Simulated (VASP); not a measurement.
# TaRu (Cm) in VASP: single point with PBEsol

Aim: the single point of TaRu with PBEsol.

Everything below comes from runs of VASP 6.6.1. Logs are shortened: lines on timing, memory, paths and dates and some standing lists are left out, and cuts for length are marked.

## Step 1: The cell of the first run

Symmetry: Cm, No. 8, monoclinic system. The conventional cell has a = 4.507 Å, b = 4.507 Å, c = 3.187 Å, α = 90.00°, β = 90.00°, γ = 90.00°. Within 3.4 Å of Ta (site symmetry m) lie 8 Ru at 2.57 to 2.96 Å and 6 Ta at 3.19 Å. Ru (site symmetry m) has 8 Ta at 2.57 to 2.96 Å and 6 Ru at 3.19 Å within 3.4 Å.

## Step 2: Single point, PBEsol (atom 1 (Ta) moved by (-0.100, -0.200) A along [1 1 0] and z)

Contents of INCAR:

```
SYSTEM = TaRu
PREC = Accurate
ENCUT = 500
EDIFF = 1E-6
ISMEAR = 0
SIGMA = 0.15
LREAL = .False.
LASPH = .True.
NELM = 120
ALGO = Normal
ISIF = 2
LWAVE = .False.
LCHARG = .False.
GGA = PS
NBANDS = 20
GGA_COMPAT = .False.
```

Contents of KPOINTS:

```
regular mesh
0
Gamma
  16 16 16
  0 0 0
```

Contents of POSCAR:

```
TaRu
1.0
    3.1870000000      0.0000000000      0.0000000000
    0.0000000000      3.1870000000      0.0000000000
    0.0000000000      0.0000000000      3.1870000000
Ta Ru
1 1
Direct
    0.4778127775      0.4778127775      0.4372450580
    0.0000000000      0.0000000000      0.0000000000
```

Potentials or basis: VASP PAW PBE potentials, release 64 (Ta_pv, Ru_pv).

Command:

```sh
$ cat potpaw_PBE.64/Ta_pv/POTCAR potpaw_PBE.64/Ru_pv/POTCAR > POTCAR
$ mpirun -np 1 vasp_std > vasp.out
```

OUTCAR:

```text
SYSTEM = TaRu
   PREC = Accurate
   ENCUT = 500
   EDIFF = 1E-6
   ISMEAR = 0
   LREAL = .False.
   LASPH = .True.
   NELM = 120
   ISIF = 2
   GGA = PS

 ion  position               nearest neighbor table
   1  0.478  0.478  0.437-   2 2.57   2 2.65   2 2.65   2 2.74   2 2.80   2 2.88   2 2.88   2 2.96

   2  0.000  0.000  0.000-   1 2.57   1 2.65   1 2.65   1 2.74   1 2.80   1 2.88   1 2.88   1 2.96

  LATTYP: Found a simple cubic cell.
 ALAT       =     3.1870000000

  Lattice vectors:

 A1 = (   3.1870000000,   0.0000000000,   0.0000000000)
 A2 = (   0.0000000000,   3.1870000000,   0.0000000000)
 A3 = (   0.0000000000,   0.0000000000,   3.1870000000)

Analysis of symmetry for initial positions (statically):
=====================================================================
 Subroutine PRICEL returns:
 Original cell was already a primitive cell.

 Routine SETGRP: Setting up the symmetry group for a
 simple cubic supercell.

 Subroutine GETGRP returns: Found  2 space group operations
 (whereof  2 operations were pure point group operations)
 out of a pool of 48 trial point group operations.

The static configuration has the point symmetry C_1h.

Analysis of symmetry for dynamics (positions and initial velocities):
=====================================================================
 Subroutine PRICEL returns:
 Original cell was already a primitive cell.

 Routine SETGRP: Setting up the symmetry group for a
 simple cubic supercell.

 Subroutine GETGRP returns: Found  2 space group operations
 (whereof  2 operations were pure point group operations)
 out of a pool of 48 trial point group operations.

The dynamic configuration has the point symmetry C_1h.

 Subroutine INISYM returns: Found  2 space group operations
 (whereof  2 operations are pure point group operations),
 and found     1 'primitive' translations

----------------------------------------------------------------------------------------

                                     Primitive cell

  volume of cell :      32.3703

  direct lattice vectors                    reciprocal lattice vectors
     3.187000000  0.000000000  0.000000000     0.313774710  0.000000000  0.000000000
     0.000000000  3.187000000  0.000000000     0.000000000  0.313774710  0.000000000
     0.000000000  0.000000000  3.187000000     0.000000000  0.000000000  0.313774710

  length of vectors
     3.187000000  3.187000000  3.187000000     0.313774710  0.313774710  0.313774710

  position of ions in fractional coordinates (direct lattice)
     0.477812777  0.477812777  0.437245058
     0.000000000  0.000000000  0.000000000

  ion indices of the primitive-cell ions
   primitive index   ion index
                 1           1
                 2           2

----------------------------------------------------------------------------------------

 KPOINTS: regular mesh

Automatic generation of k-mesh.
 Grid dimensions read from file:
 generate k-points for:   16   16   16

 Generating k-lattice:

  Cartesian coordinates                     Fractional coordinates (reciprocal lattice)
     0.019610919  0.000000000  0.000000000     0.062500000  0.000000000  0.000000000
     0.000000000  0.019610919  0.000000000     0.000000000  0.062500000  0.000000000
     0.000000000  0.000000000  0.019610919     0.000000000  0.000000000  0.062500000

  Length of vectors
     0.019610919  0.019610919  0.019610919

  Shift w.r.t. Gamma in fractional coordinates (k-lattice)
     0.000000000  0.000000000  0.000000000

 Subroutine IBZKPT returns following result:
 ===========================================

 Found   1098 irreducible k-points:

 Following reciprocal coordinates:
            Coordinates               Weight
  0.000000  0.000000  0.000000      1.000000
  0.062500  0.000000  0.000000      4.000000
  0.000000  0.000000  0.062500      2.000000
  0.125000  0.000000  0.000000      4.000000
  0.000000  0.000000  0.125000      2.000000
  0.187500  0.000000  0.000000      4.000000
[... 16 lines left out ...]
  0.000000  0.125000  0.062500      4.000000
  0.062500  0.000000  0.125000      4.000000
 [... further k-points ...]
   k-points           NKPTS =   1098   k-points in BZ     NKDIM =   1098   number of bands    NBANDS=     20
   number of dos      NEDOS =    301   number of ions     NIONS =      2
   total plane-waves  NPLWV =  13824
   dimension x,y,z NGX =    24 NGY =   24 NGZ =   24
   dimension x,y,z NGXF=    48 NGYF=   48 NGZF=   48
   ions per type =               1   1
   NGX,Y,Z   is equivalent  to a cutoff of  12.52, 12.52, 12.52 a.u.
   NGXF,Y,Z  is equivalent  to a cutoff of  25.04, 25.04, 25.04 a.u.
 SYSTEM =  TaRu
   PREC   = accura    normal or accurate (medium, high low for compatibility)
   ISTART =      0    job   : 0-new  1-cont  2-samecut
   ICHARG =      2    charge: 1-file 2-atom 10-const
   ISPIN  =      1    spin polarized calculation?
   LNONCOLLINEAR =      F non collinear calculations
   LSORBIT =      F    spin-orbit coupling
   LASPH  =      T    aspherical Exc in radial PAW
   ENCUT  =  500.0 eV  36.75 Ry    6.06 a.u.   5.81  5.81  5.81*2*pi/ulx,y,z
   NELM   =    120;   NELMIN=  2; NELMDL= -5     # of ELM steps
   EDIFF  = 0.1E-05   stopping-criterion for ELM
   LREAL  =      F    real-space projection
   EDIFFG = 0.1E-04   stopping-criterion for IOM
   NSW    =      0    number of steps for IOM
   IBRION =     -1    ionic relax: 0-MD 1-quasi-New 2-CG
   NFREE  =      0    steps in history (QN), initial steepest desc. (CG)
   ISIF   =      2    stress and relaxation
   ISYM   =      2    0-nonsym 1-usesym 2-fastsym
   POTIM  = 0.5000    time-step for ionic-motion
   TEBEG  =    0.0;   TEEND  =   0.0 temperature during run
   PSTRESS=    0.0 pullay stress
   NELECT =      25.0000    total number of electrons
   NUPDOWN=      -1.0000    fix difference up-down
   EMIN   =  10.00;   EMAX   =-10.00  energy-range for DOS
   EFERMI =   0.00;   METHOD = LEGACY
   ISMEAR =     0;   SIGMA  =   0.15  broadening in eV -4-tet -1-fermi 0-gaus
   EFERMI_NEDOS =   21; number of points for ismear=-14 and -15
   IALGO  =     38    algorithm
   IMIX   =      4    mixing-type and parameters
     AMIX     =   0.40;   BMIX     =  1.00
     AMIX_MAG =   1.60;   BMIX_MAG =  1.00
  volume/ion in A,a.u.               =      16.19       109.22
  Fermi-wavevector in a.u.,A,eV,Ry     =   1.502010  2.838387 30.695199  2.256033
  Thomas-Fermi vector in A             =   2.613306
   LORBIT       =      0    0 simple, 1 ext, 2 COOP (PROOUT), +10 PAW based schemes
   GGA     = PS    functional components
   LHFCALC =     F    Hartree Fock is set to
   AEXX    =    0.0000 exact exchange contribution
   IVDW    =     0    specifies the selected vdW correction
   LEPSILON=     F    determine dielectric tensor
   LRPA    =     F    only Hartree local field effects (RPA)
 non-spin polarized calculation
 Gauss-broadening in eV      SIGMA  =   0.15
  energy-cutoff  :      500.00
  volume of cell :       32.37
 maximum number of plane-waves:       844
   NGX = 11   NGY = 11   NGZ = 11

 number of electron      24.9999993 magnetization

 Free energy of the ion-electron system (eV)
  ---------------------------------------------------
  ext. energy  EPLUGINS =         0.00000000
  ---------------------------------------------------
  free energy    TOTEN  =       -23.09499560 eV

  energy without entropy =      -23.06113882  energy(sigma->0) =      -23.07806721

 E-fermi :   9.0572     XC(G=0): -13.2461

 val. band max:        9.0563883497   @ k =  -0.2500   0.5000   0.0625
 cond. band min:       9.0578406879   @ k =  -0.4375  -0.3125   0.1875
 fundamental gap:      0.0014523382
 Fermi energy:         9.0571862508

 k-point     1 :       0.0000    0.0000    0.0000
  band No.  band energies     occupation
      1     -34.0305      2.00000
      2     -34.0072      2.00000
      3     -33.9723      2.00000
      4     -25.8075      2.00000
      5     -25.7937      2.00000
      6     -25.7936      2.00000
[... 12 lines left out ...]
     19      17.1852      0.00000
     20      17.6361      0.00000

 k-point     2 :       0.0625    0.0000    0.0000
  band No.  band energies     occupation
      1     -34.0317      2.00000
      2     -34.0085      2.00000
      3     -33.9720      2.00000
      4     -25.8075      2.00000
      5     -25.8060      2.00000
      6     -25.7938      2.00000
[... 12 lines left out ...]
     19      17.5580      0.00000
     20      17.9066      0.00000

 k-point     3 :       0.0000    0.0000    0.0625
  band No.  band energies     occupation
      1     -34.0306      2.00000
      2     -34.0066      2.00000
      3     -33.9751      2.00000
      4     -25.8200      2.00000
      5     -25.7937      2.00000
      6     -25.7936      2.00000
[... 12 lines left out ...]
     19      17.5279      0.00000
     20      17.5401      0.00000

 k-point     4 :       0.1250    0.0000    0.0000
  band No.  band energies     occupation
      1     -34.0370      2.00000
      2     -34.0105      2.00000
      3     -33.9711      2.00000
      4     -25.8418      2.00000
      5     -25.8064      2.00000
      6     -25.7942      2.00000
[... 12 lines left out ...]
     19      18.4499      0.00000
     20      18.6444      0.00000

 k-point     5 :       0.0000    0.0000    0.1250
  band No.  band energies     occupation
      1     -34.0315      2.00000
      2     -34.0047      2.00000
      3     -33.9824      2.00000
      4     -25.8553      2.00000
      5     -25.7936      2.00000
      6     -25.7933      2.00000
[... 12 lines left out ...]
     19      18.3867      0.00000
     20      18.4395      0.00000
[... 353 lines left out ...]
      6     -25.7937      2.00000
[... 12 lines left out ...]
     19      17.5991      0.00000
     20      17.8472      0.00000

 k-point    22 :       0.1250    0.0625    0.0000
  band No.  band energies     occupation
      1     -34.0357      2.00000
      2     -34.0148      2.00000
      3     -33.9708      2.00000
      4     -25.8424      2.00000
      5     -25.8062      2.00000
      6     -25.8052      2.00000
[... 12 lines left out ...]
     19      18.1706      0.00000
     20      18.8385      0.00000

 k-point    23 :       0.0000    0.1250    0.0625
  band No.  band energies     occupation
      1     -34.0360      2.00000
      2     -34.0104      2.00000
      3     -33.9748      2.00000
      4     -25.8423      2.00000
      5     -25.8176      2.00000
      6     -25.7940      2.00000
[... 12 lines left out ...]
     19      18.3057      0.00000
     20      18.7197      0.00000

 k-point    24 :       0.0625    0.0000    0.1250
  band No.  band energies     occupation
      1     -34.0314      2.00000
      2     -34.0064      2.00000
      3     -33.9834      2.00000
      4     -25.8551      2.00000
      5     -25.8052      2.00000
      6     -25.7935      2.00000
[... 12 lines left out ...]
     19      18.1315      0.00000
     20      18.6608      0.00000

 [... further k-points ...]

------------------------ aborting loop because EDIFF is reached ----------------------------------------

  FORCE on cell =-STRESS in cart. coord.  units (eV):
  Direction    XX          YY          ZZ          XY          YZ          ZX
  --------------------------------------------------------------------------------------
  -------------------------------------------------------------------------------------
  Total       -1.3182092     -1.3182092     -1.8564849      0.0671239      0.1777073      0.1777073
  in kB      -65.2452264    -65.2452264    -91.8873692      3.3223189      8.7956827      8.7956830
  external PRESSURE =     -74.1259406 kB  Pullay stress =       0.0000000 kB

 VOLUME and BASIS-vectors are now :
 -----------------------------------------------------------------------------
  energy-cutoff  :      500.00
  volume of cell :       32.37
      direct lattice vectors                 reciprocal lattice vectors
     3.187000000  0.000000000  0.000000000     0.313774710  0.000000000  0.000000000
     0.000000000  3.187000000  0.000000000     0.000000000  0.313774710  0.000000000
     0.000000000  0.000000000  3.187000000     0.000000000  0.000000000  0.313774710

 POSITION                                       TOTAL-FORCE (eV/Angst)
 -----------------------------------------------------------------------------------
      1.52279      1.52279      1.39350         0.339250      0.339250      0.899034
      0.00000      0.00000      0.00000        -0.339250     -0.339250     -0.899034
 -----------------------------------------------------------------------------------
    total drift:                               -0.000175     -0.000175     -0.000447

  FREE ENERGIE OF THE ION-ELECTRON SYSTEM (eV)
  ---------------------------------------------------
  free  energy   TOTEN  =       -23.0949956031 eV

  energy  without entropy=      -23.0611388190  energy(sigma->0) =      -23.07806721
```

Wall time 4.1 min (1 thread of Oxide Virtual Turin-like, shared host); peak memory 0.67 GiB.

What came out:

```yaml
Free_energy: -23.0950 eV
Pressure: -7.4 GPa
Largest_force: 1.019 eV/Å
Band_gap_on_the_k_mesh: zero (an odd number of electrons rules out a gap without spin polarisation)
```

Forces in eV/Å, atoms in the order of the input:
```
Ta   0.339  0.339  0.899
Ru  -0.339 -0.339 -0.899
```

Caveat: the cell differs from its parent crystal (atom 1 (Ta) moved by (-0.100, -0.200) A along [1 1 0] and z); the cell stands under tension; the PAW data sets were made with another functional, which shifts forces and pressure a little; spin-orbit coupling is left out, which moves the levels of the heavy elements.
